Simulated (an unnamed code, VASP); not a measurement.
## Al2O3 (Corundum) in two plane-wave programs

Aim: how closely do two programs agree when they are given the same cell, functional and k mesh? The cell is taken from a series of runs on this material, whose earlier steps may have relaxed, scaled, displaced or heated it; both programs get it as it stands. Other levels of theory on this material are compared in a session of their own.

Method: plane waves, with VASP 6.6.1 beside it; PBE with D3(BJ), in the unnamed code.

## 1. Set-up

Symmetry: R-3c, No. 167, trigonal system. Conventional cell: a = 4.630 Å, b = 4.630 Å, c = 12.639 Å, α = 90.00°, β = 90.00°, γ = 120.00°. Al has 6 O at 1.81 to 1.92 Å nearest. Nearest to O lie 4 Al at 1.81 to 1.92 Å. Farther neighbours and most contacts between anions are not listed.

Structure file:

```xyz
10
Lattice="2.3150 1.3366 4.2131 -2.3150 1.3366 4.2131 0.0000 -2.6731 4.2131" Properties=species:S:1:pos:R:3 pbc="T T T"
Al    0.0000    0.0000    4.4443
Al    0.0000    0.0000    1.8754
Al    0.0000    0.0000    8.1951
Al    0.0000    0.0000   10.7639
O    -0.8922    1.3366    7.3730
O    -0.7114   -1.4409    7.3730
O     1.6036    0.1044    7.3730
O     0.8922   -1.3366    5.2664
O     0.7114    1.4409    5.2664
O    -1.6036   -0.1044    5.2664
```

## 2. VASP: single point, PBE with D3(BJ)

A single point takes one fixed geometry, so differences don't come from the geometry; what else differs is listed under the comparison.

Lines of VASP's logs that name or quote its potential files are left out.

The input, INCAR:

```
SYSTEM = Al2O3
PREC = Accurate
ENCUT = 520
EDIFF = 1E-06
NELM = 120
ISMEAR = 0
SIGMA = 0.01
LREAL = .FALSE.
ALGO = Normal
GGA = PE
IVDW = 12
NBANDS = 34
LORBIT = 11
LWAVE = .FALSE.
LCHARG = .FALSE.
ISIF = 2
LASPH = .TRUE.
GGA_COMPAT = .FALSE.
EFERMI = MIDGAP
KPAR = 2
```

The input, POSCAR:

```
Al2O3
1.0
    2.3150045536      1.3365685022      4.2131251167
   -2.3150045536      1.3365685022      4.2131251167
    0.0000000000     -2.6731370044      4.2131251167
Al O
4 6
Direct
    0.3516197857      0.3516197857      0.3516197857
    0.1483802143      0.1483802143      0.1483802143
    0.6483802143      0.6483802143      0.6483802143
    0.8516197857      0.8516197857      0.8516197857
    0.5573070338      0.9426929662      0.2500000000
    0.2500000000      0.5573070338      0.9426929662
    0.9426929662      0.2500000000      0.5573070338
    0.4426929662      0.0573070338      0.7500000000
    0.7500000000      0.4426929662      0.0573070338
    0.0573070338      0.7500000000      0.4426929662
```

The input, KPOINTS:

```
Automatic mesh
0
Gamma
6 6 6
0 0 0
```

The projector-augmented-wave data sets are Al and O (PBE family, release 64).

Run with:

```
> mpirun -np 2 vasp_std
```

Numbers of over 12 decimals in the logs are rounded to 6 here.

The program printed:

```text
[banner, memory and clock lines left out]
running    2 mpi-ranks, on    1 nodes
 distrk:  each k-point on    1 cores,    2 groups
 distr:  one band on    1 cores,    1 groups

 POSCAR found type information on POSCAR AlO
 POSCAR found :  2 types and      10 ions
 LDA part: xc-table for (Slater+PW92), standard interpolation
 POSCAR, INCAR and KPOINTS ok, starting setup
 FFT: planning ... GRIDC
 FFT: planning ... GRID_SOFT
 FFT: planning ... GRID
 WAVECAR not read
 entering main loop
       N       E                     dE             d eps       ncg     rms          rms(c)
DAV:   1     0.232256324659E+03    0.23226E+03   -0.25849E+04  2176   0.136E+03
DAV:   2    -0.702638794672E+02   -0.30252E+03   -0.29255E+03  2772   0.299E+02
DAV:   3    -0.822418507058E+02   -0.11978E+02   -0.11941E+02  2800   0.607E+01
DAV:   4    -0.823298535263E+02   -0.88003E-01   -0.87965E-01  2688   0.600E+00
DAV:   5    -0.823308882530E+02   -0.10347E-02   -0.10346E-02  2748   0.652E-01    0.183E+01
DAV:   6    -0.738900636453E+02    0.84408E+01   -0.29122E+01  2654   0.296E+01    0.633E+00
DAV:   7    -0.739040581558E+02   -0.13995E-01   -0.10784E+00  2704   0.521E+00    0.336E+00
DAV:   8    -0.739241463207E+02   -0.20088E-01   -0.84961E-02  2524   0.223E+00    0.714E-01
DAV:   9    -0.739277565748E+02   -0.36103E-02   -0.25512E-02  2816   0.896E-01    0.339E-01
DAV:  10    -0.739282239843E+02   -0.46741E-03   -0.62675E-04  2430   0.157E-01    0.743E-02
DAV:  11    -0.739282079600E+02    0.16024E-04   -0.30480E-04  2736   0.101E-01    0.247E-02
DAV:  12    -0.739282101723E+02   -0.22123E-05   -0.14354E-05  2580   0.238E-02    0.440E-03
DAV:  13    -0.739282100002E+02    0.17213E-06   -0.17413E-06  1862   0.778E-03
   1 F= -.76506906E+02 E0= -.76506906E+02  d E =0.000000E+00
```

OUTCAR, selected parts (step 2):

```text
ion  position               nearest neighbor table
   1  0.352  0.352  0.352-  10 1.81   8 1.81   9 1.81   5 1.92   7 1.92   6 1.92   2 2.57   3 2.71
                             3 2.71   3 2.71   2 3.14   2 3.14   2 3.14
   2  0.148  0.148  0.148-   9 1.81   8 1.81  10 1.81   5 1.92   7 1.92   6 1.92   1 2.57   4 2.71
                             4 2.71   4 2.71   1 3.14   1 3.14   1 3.14
   3  0.648  0.648  0.648-   7 1.81   5 1.81   6 1.81   8 1.92   9 1.92  10 1.92   4 2.57   1 2.71
                             1 2.71   1 2.71   4 3.14   4 3.14   4 3.14
   4  0.852  0.852  0.852-   6 1.81   5 1.81   7 1.81   8 1.92   9 1.92  10 1.92   3 2.57   2 2.71
                             2 2.71   2 2.71   3 3.14   3 3.14   3 3.14
   5  0.557  0.943  0.250-   3 1.81   4 1.81   1 1.92   2 1.92
   6  0.250  0.557  0.943-   4 1.81   3 1.81   1 1.92   2 1.92
   7  0.943  0.250  0.557-   3 1.81   4 1.81   1 1.92   2 1.92
   8  0.443  0.057  0.750-   1 1.81   2 1.81   3 1.92   4 1.92
   9  0.750  0.443  0.057-   2 1.81   1 1.81   3 1.92   4 1.92
  10  0.057  0.750  0.443-   1 1.81   2 1.81   3 1.92   4 1.92

  LATTYP: Found a trigonal (rhomboedric) cell.
 ALAT       =     4.9895976484
 COS(alpha) =     0.5694707703

 Subroutine GETGRP returns: Found 12 space group operations
 (whereof  6 operations were pure point group operations)

The static configuration has the point symmetry S_6 .
 The point group associated with its full space group is D_3d.

 Found     32 irreducible k-points:

   k-points           NKPTS =     32   k-points in BZ     NKDIM =     32   number of bands    NBANDS=     34

   dimension x,y,z NGX =    40 NGY =   40 NGZ =   40
   dimension x,y,z NGXF=    80 NGYF=   80 NGZF=   80

   ENCUT  =  520.0 eV  38.22 Ry    6.18 a.u.   9.28  9.28  9.28*2*pi/ulx,y,z

   NELECT =      48.0000    total number of electrons

 k-points in reciprocal lattice and weights: Automatic mesh
   0.00000000  0.00000000  0.00000000       0.005
   0.16666667  0.00000000 -0.00000000       0.028
   0.33333333  0.00000000  0.00000000       0.028
   0.50000000 -0.00000000  0.00000000       0.014
   0.16666667  0.16666667  0.00000000       0.028
   0.33333333  0.16666667  0.00000000       0.056
   0.50000000  0.16666667  0.00000000       0.056
  -0.33333333  0.16666667 -0.00000000       0.056
  -0.16666667  0.16666667  0.00000000       0.028
[...]
-0.33333333  0.50000000  0.33333333       0.028
   0.50000000  0.50000000  0.50000000       0.005

 average (electrostatic) potential at core
       1 -70.1491       2 -70.1491       3 -70.1491       4 -70.1491       5 -66.1109
       6 -66.1109       7 -66.1109       8 -66.1109       9 -66.1109      10 -66.1109

 E-fermi :  10.7853

 k-point     1 :       0.0000    0.0000    0.0000
  band No.  band energies     occupation
    ...
     20       6.5331      2.00000
     21       6.5331      2.00000
     22       7.0612      2.00000
     23       7.0612      2.00000
     24       7.1317      2.00000
     25      14.4389      0.00000
     26      16.9164      0.00000
     27      18.9809      0.00000
     28      19.3868      0.00000
     29      19.3868      0.00000
    ...

 k-point     2 :       0.1667    0.0000   -0.0000
  band No.  band energies     occupation
    ...
     20       6.1705      2.00000
     21       6.3292      2.00000
     22       6.7279      2.00000
     23       7.0099      2.00000
     24       7.0608      2.00000
     25      15.0523      0.00000
     26      17.4570      0.00000
     27      18.3948      0.00000
     28      19.0802      0.00000
     29      19.1686      0.00000
    ...

 k-point     3 :       0.3333    0.0000    0.0000
  band No.  band energies     occupation
    ...
     20       5.6231      2.00000
     21       6.1644      2.00000
     22       6.4892      2.00000
     23       6.8349      2.00000
     24       6.8964      2.00000
     25      16.3409      0.00000
     26      17.7815      0.00000
     27      18.0160      0.00000
     28      18.6225      0.00000
     29      18.6891      0.00000
    ...

 Edisp (eV)   -2.57870

  Total      13.61199    13.61199    12.81959     0.00000    -0.00000     0.00000
  in kB     278.82622   278.82622   262.59477     0.00000    -0.00000     0.00000
  external pressure =      273.42 kB  Pullay stress =        0.00 kB

  energy-cutoff  :      520.00
  volume of cell :       78.22
      direct lattice vectors                 reciprocal lattice vectors
     2.315004554  1.336568502  4.213125117     0.215982297  0.124697437  0.079117834
    -2.315004554  1.336568502  4.213125117    -0.215982297  0.124697437  0.079117834
     0.000000000 -2.673137004  4.213125117     0.000000000 -0.249394874  0.079117834

 POSITION                                       TOTAL-FORCE (eV/Angst)
 -----------------------------------------------------------------------------------
      0.00000      0.00000      4.44425         0.000000     -0.000000      0.035409
      0.00000      0.00000      1.87543         0.000000      0.000000     -0.035409
      0.00000      0.00000      8.19512         0.000000     -0.000000     -0.035409
      0.00000      0.00000     10.76394         0.000000      0.000000      0.035409
     -0.89217      1.33657      7.37297         0.023195     -0.000000      0.000000
     -0.71142     -1.44093      7.37297        -0.011598      0.020088      0.000000
      1.60359      0.10436      7.37297        -0.011598     -0.020088      0.000000
      0.89217     -1.33657      5.26641        -0.023195      0.000000      0.000000
      0.71142      1.44093      5.26641         0.011598     -0.020088      0.000000
     -1.60359     -0.10436      5.26641         0.011598      0.020088      0.000000
 -----------------------------------------------------------------------------------
    total drift:                                0.000000      0.000000      0.000000

  FREE ENERGIE OF THE ION-ELECTRON SYSTEM (eV)
  ---------------------------------------------------
  free  energy   TOTEN  =       -76.5069058460 eV

  energy  without entropy=      -76.5069058460  energy(sigma->0) =      -76.50690585

 total charge
# of ion       s       p       d       tot
------------------------------------------
    1        0.328   0.453   0.000   0.780
    2        0.328   0.453   0.000   0.780
    3        0.328   0.453   0.000   0.780
    4        0.328   0.453   0.000   0.780
    5        1.552   3.708   0.000   5.260
    6        1.552   3.708   0.000   5.260
    7        1.552   3.708   0.000   5.260
    8        1.552   3.708   0.000   5.260
    9        1.552   3.708   0.000   5.260
   10        1.552   3.708   0.000   5.260
--------------------------------------------------
tot         10.624  24.059   0.000  34.683

[... 3 further parts left out ...]
```

The run ends at a pressure of 27.34 GPa, with forces up to 0.035 eV/Å.

## 3. The unnamed code: single point, PBE with D3(BJ)

The unnamed code runs on its default PAW (the set named soft_2) files.

The same cell, functional and mesh now go to the unnamed code.

The input, input.yaml:

```yaml
crystal:
  lattice:
    - [2.3150045536, 1.3365685022, 4.2131251167]
    - [-2.3150045536, 1.3365685022, 4.2131251167]
    - [0.0, -2.6731370044, 4.2131251167]
  atoms:
    - { symbol: Al, position: [0.3516197857, 0.3516197857, 0.3516197857] }
    - { symbol: Al, position: [0.1483802143, 0.1483802143, 0.1483802143] }
    - { symbol: Al, position: [0.6483802143, 0.6483802143, 0.6483802143] }
    - { symbol: Al, position: [0.8516197857, 0.8516197857, 0.8516197857] }
    - { symbol: O, position: [0.5573070338, 0.9426929662, 0.25] }
    - { symbol: O, position: [0.25, 0.5573070338, 0.9426929662] }
    - { symbol: O, position: [0.9426929662, 0.25, 0.5573070338] }
    - { symbol: O, position: [0.4426929662, 0.0573070338, 0.75] }
    - { symbol: O, position: [0.75, 0.4426929662, 0.0573070338] }
    - { symbol: O, position: [0.0573070338, 0.75, 0.4426929662] }
kpoints:
  mp_grid: { grid: [6, 6, 6] }
hamiltonian:
  xc: pbe
  dispersion: d3bj
scf:
  occupations: { method: fixed }
  n_extra_bands: 7
  lower_state_search: "off"
  convergence: { dr2_threshold: 1.0e-09 }
output:
  eigenvalues: true
basis:
  ecutwfc: 650
```

Run with:

```
> dft run input.yaml --threads 20 --pin off --max-ram 73728MiB --backend cpu --events-out ev --progress --plain --runs-dir out
```

The program printed:

```text
scf.n_extra_bands = 7 over 24 filled bands (N_el = 48.0): the run solves 31 bands
Engine: dft, aarch64-unknown-linux-gnu
Pseudopotentials: kind: paw
Pseudopotential: Al, paw, valence charge 3, recommended cutoff 420 eV (normal), Al.paw
Pseudopotential: O, paw, valence charge 6, recommended cutoff 420 eV (normal), O.paw
Functional definition: PBE
  parameter kappa = 0.804
  parameter beta = 0.066725
  exchange = pbe_x(kappa = kappa, mu = beta*pi^2/3)
  correlation = pbe_c(beta = beta)
Crystal: 10 atoms, lattice volume = 78.217 Å³
Basis set: ecut = 650 eV, 2957 PW (Γ)
Bands: 31, of which v1, the nominal top of the filled ones, is band 24 counted from 1 (23 counted from 0)
Symmetry: 12 space group operations
Space group: R-3c (ITA 167), of the structure as read, at distance tolerance 4.3e-5 Å
k-points: 32 of 216
Non-local potential: Al, projectors of the file, l = 0: 2, l = 1: 2, l = 2: 1
Non-local potential: O, projectors of the file, l = 0: 2, l = 1: 2, l = 2: 1
PAW form: soft (Blöchl's): semilocal exchange-correlation on the pseudo side does not see the compensation charge
PAW one-centre angular grid: Al, 110 points (default); XC on 64 Gauss nodes
PAW one-centre angular grid: O, 110 points (default); XC on 64 Gauss nodes
Initial density: superposition of atomic densities (neutral atoms: chi_scale 0, normalization atom), corrected by the library's trained network
Initial wavefunctions: pseudopotential atomic-orbital guess
Functional: x = pbe(κ = 0.804, μ = 0.219515), c = pbe(β = 0.066725)
SCF iter   1: F=—  HF=-5571.349980 eV  |F-HF|=—  |Δ(HF+E_count)|=         —  Δρ=1.97e-3  dr2=1.11e-3  ethr=1.77e-3  ⟨swp⟩=5.7  Hψ=4253  notcnv=0  defer=139
preconditioner: auto → none  [insulator: Δε(μ)=7.295 eV  Ē_g=17.947 eV  n_scr=14 (ndim 8)  ℏωp=29.1 eV  f_vac=0.000  ε∞_Penn≈3.6]
SCF iter   2: F=—  HF=-5571.351511 eV  |F-HF|=—  |Δ(HF+E_count)|=   1.53e-3  Δρ=9.78e-4  dr2=1.57e-4  ethr=2.31e-6  ⟨swp⟩=3.1  Hψ=2163  notcnv=0  defer=160
SCF iter   3: F=—  HF=-5571.351913 eV  |F-HF|=—  |Δ(HF+E_count)|=   4.02e-4  Δρ=4.49e-4  dr2=3.69e-5  ethr=3.28e-7  ⟨swp⟩=2.0  Hψ=1571  notcnv=0  defer=159
SCF iter   4: F=—  HF=-5571.352049 eV  |F-HF|=—  |Δ(HF+E_count)|=   1.35e-4  Δρ=3.64e-5  dr2=5.95e-7  ethr=7.69e-8  ⟨swp⟩=2.0  Hψ=1760  notcnv=0  defer=158
SCF iter   5: F=—  HF=-5571.352135 eV  |F-HF|=—  |Δ(HF+E_count)|=   8.64e-5  Δρ=1.18e-5  dr2=3.69e-8  ethr=1.24e-9  ⟨swp⟩=2.0  Hψ=1522  notcnv=0  defer=122
SCF iter   6: F=—  HF=-5571.352135 eV  |F-HF|=—  |Δ(HF+E_count)|=   7.98e-8  Δρ=1.61e-6  dr2=1.06e-9  ethr=7.69e-11  ⟨swp⟩=2.0  Hψ=1675  notcnv=0  defer=120
SCF iter   7: F=-5571.352135 eV  HF=-5571.352135 eV  |F-HF|=5.00e-11  |Δ(HF+E_count)|=  2.55e-10  Δρ=3.33e-7  dr2=5.71e-11  ethr=2.08e-12  ⟨swp⟩=12.9  Hψ=4635  notcnv=0
SCF 1 converged in 7 iterations: F = -5571.352135 eV  dr2 = 5.71e-11
  greatest PAW one-centre occupation: 0.863 electrons in one spin orbital (limit 2), on the O atom at site 8 (counted from 0), in its partial waves of l = 0
SCF converged after 7 iterations
Free energy (F): -5571.352135 eV
Harris-Foulkes:  -5571.352135 eV  (|F-HF|=5.00e-11)
Internal energy: -5571.352135 eV  (E = F + TS)
E sigma→0 (E₀):  -5571.352135 eV
Fermi energy:    8.883319 eV
--- Per-component energies (eV) ---
  E_band       = 107.920220
  E_kinetic    = 1203.148377
  E_local      = -1899.015930  (includes V_loc(G=0)·N_el)
  E_nonlocal   = 328.874678
  E_hartree    = 708.171000
  E_xc         = -618.602487
  E_vxc        = -703.630918  (∫ρ·V_xc dr)
  E_paw        = -2825.916684  (= ΣΔE_a)
  E_vpaw       = -237.800714  (= ΣTr[D̂ρ^β])
  E_aug_tail   = 0.002748  (compensation charges beyond the density's cutoff)
  E_ewald      = -2465.434593
  E_disp       = -2.579245  (pairwise vdW)
  E_smearing   = -0.000000  (= −TS)
  E_closure    = 0.000000  (closes the sum)
  Σ components = -5571.352135   (vs F -5571.352135, Δ=0.00e0)
--- Band table (eV; the first three rows and the last of 32) ---
  k-point 0: bands = [... 20 lower, 8.2827, 8.8134, 8.8134, 8.8833, 16.1854, 18.6868, 20.7594, 21.1568, ... 3 higher]
  k-point 1: bands = [... 20 lower, 8.0801, 8.4779, 8.7615, 8.8119, 16.7983, 19.2242, 20.1709, 20.8341, ... 3 higher]
  k-point 2: bands = [... 20 lower, 7.9164, 8.2392, 8.5857, 8.6469, 18.0866, 19.5557, 19.7772, 20.3774, ... 3 higher]
  k-point 31: bands = [... 20 lower, 8.4260, 8.4260, 8.4260, 8.4260, 18.4639, 18.4639, 20.7405, 20.7405, ... 3 higher]
```

Run time: 0.9 s. Hardware: 20 threads of Arm Neoverse V2, shared host; peak memory 0.91 GiB.

## 4. Differences

Known differences besides the potentials themselves: fixed occupations in the unnamed code, narrow Gaussian smearing in VASP; the cutoff is 650 eV in the unnamed code and 520 eV in VASP. Total energies have different zeros and are not compared.

Compared:

```tsv
quantity	unnamed code	VASP	difference
gap on the k mesh (eV)	7.302	7.307	-0.005
```

A gap on the mesh is an upper bound, since the band edges may lie between its points.

## 5. Outcome

- difference in gap on the k mesh (single point, PBE with D3(BJ)): -0.0052 eV

What this shows: The difference in gap on the k mesh is -0.0052 eV (single point, PBE with D3(BJ)), within the 0.08 eV picked in this series as the mark of a large difference. 7 further pairs of this series are not shown here. Such differences can come from data sets, numerical settings and the points named under the comparisons, not from the functional's error against experiment.

[Lines on the potential files, build, host, timing and source positions are cut from VASP's logs without a mark.]

[Logs are printed without paths, hosts, clocks, repeated set-up lines and the standing remarks that a program may print on its own settings, such as how far it seeks lower states.]

[Hosts, paths, dates, database ids (printed as entryN), source tags and the programs' standing remarks are cut or masked in the printed files.]

[VASP runs that did not converge can be left out without a line of their own.]
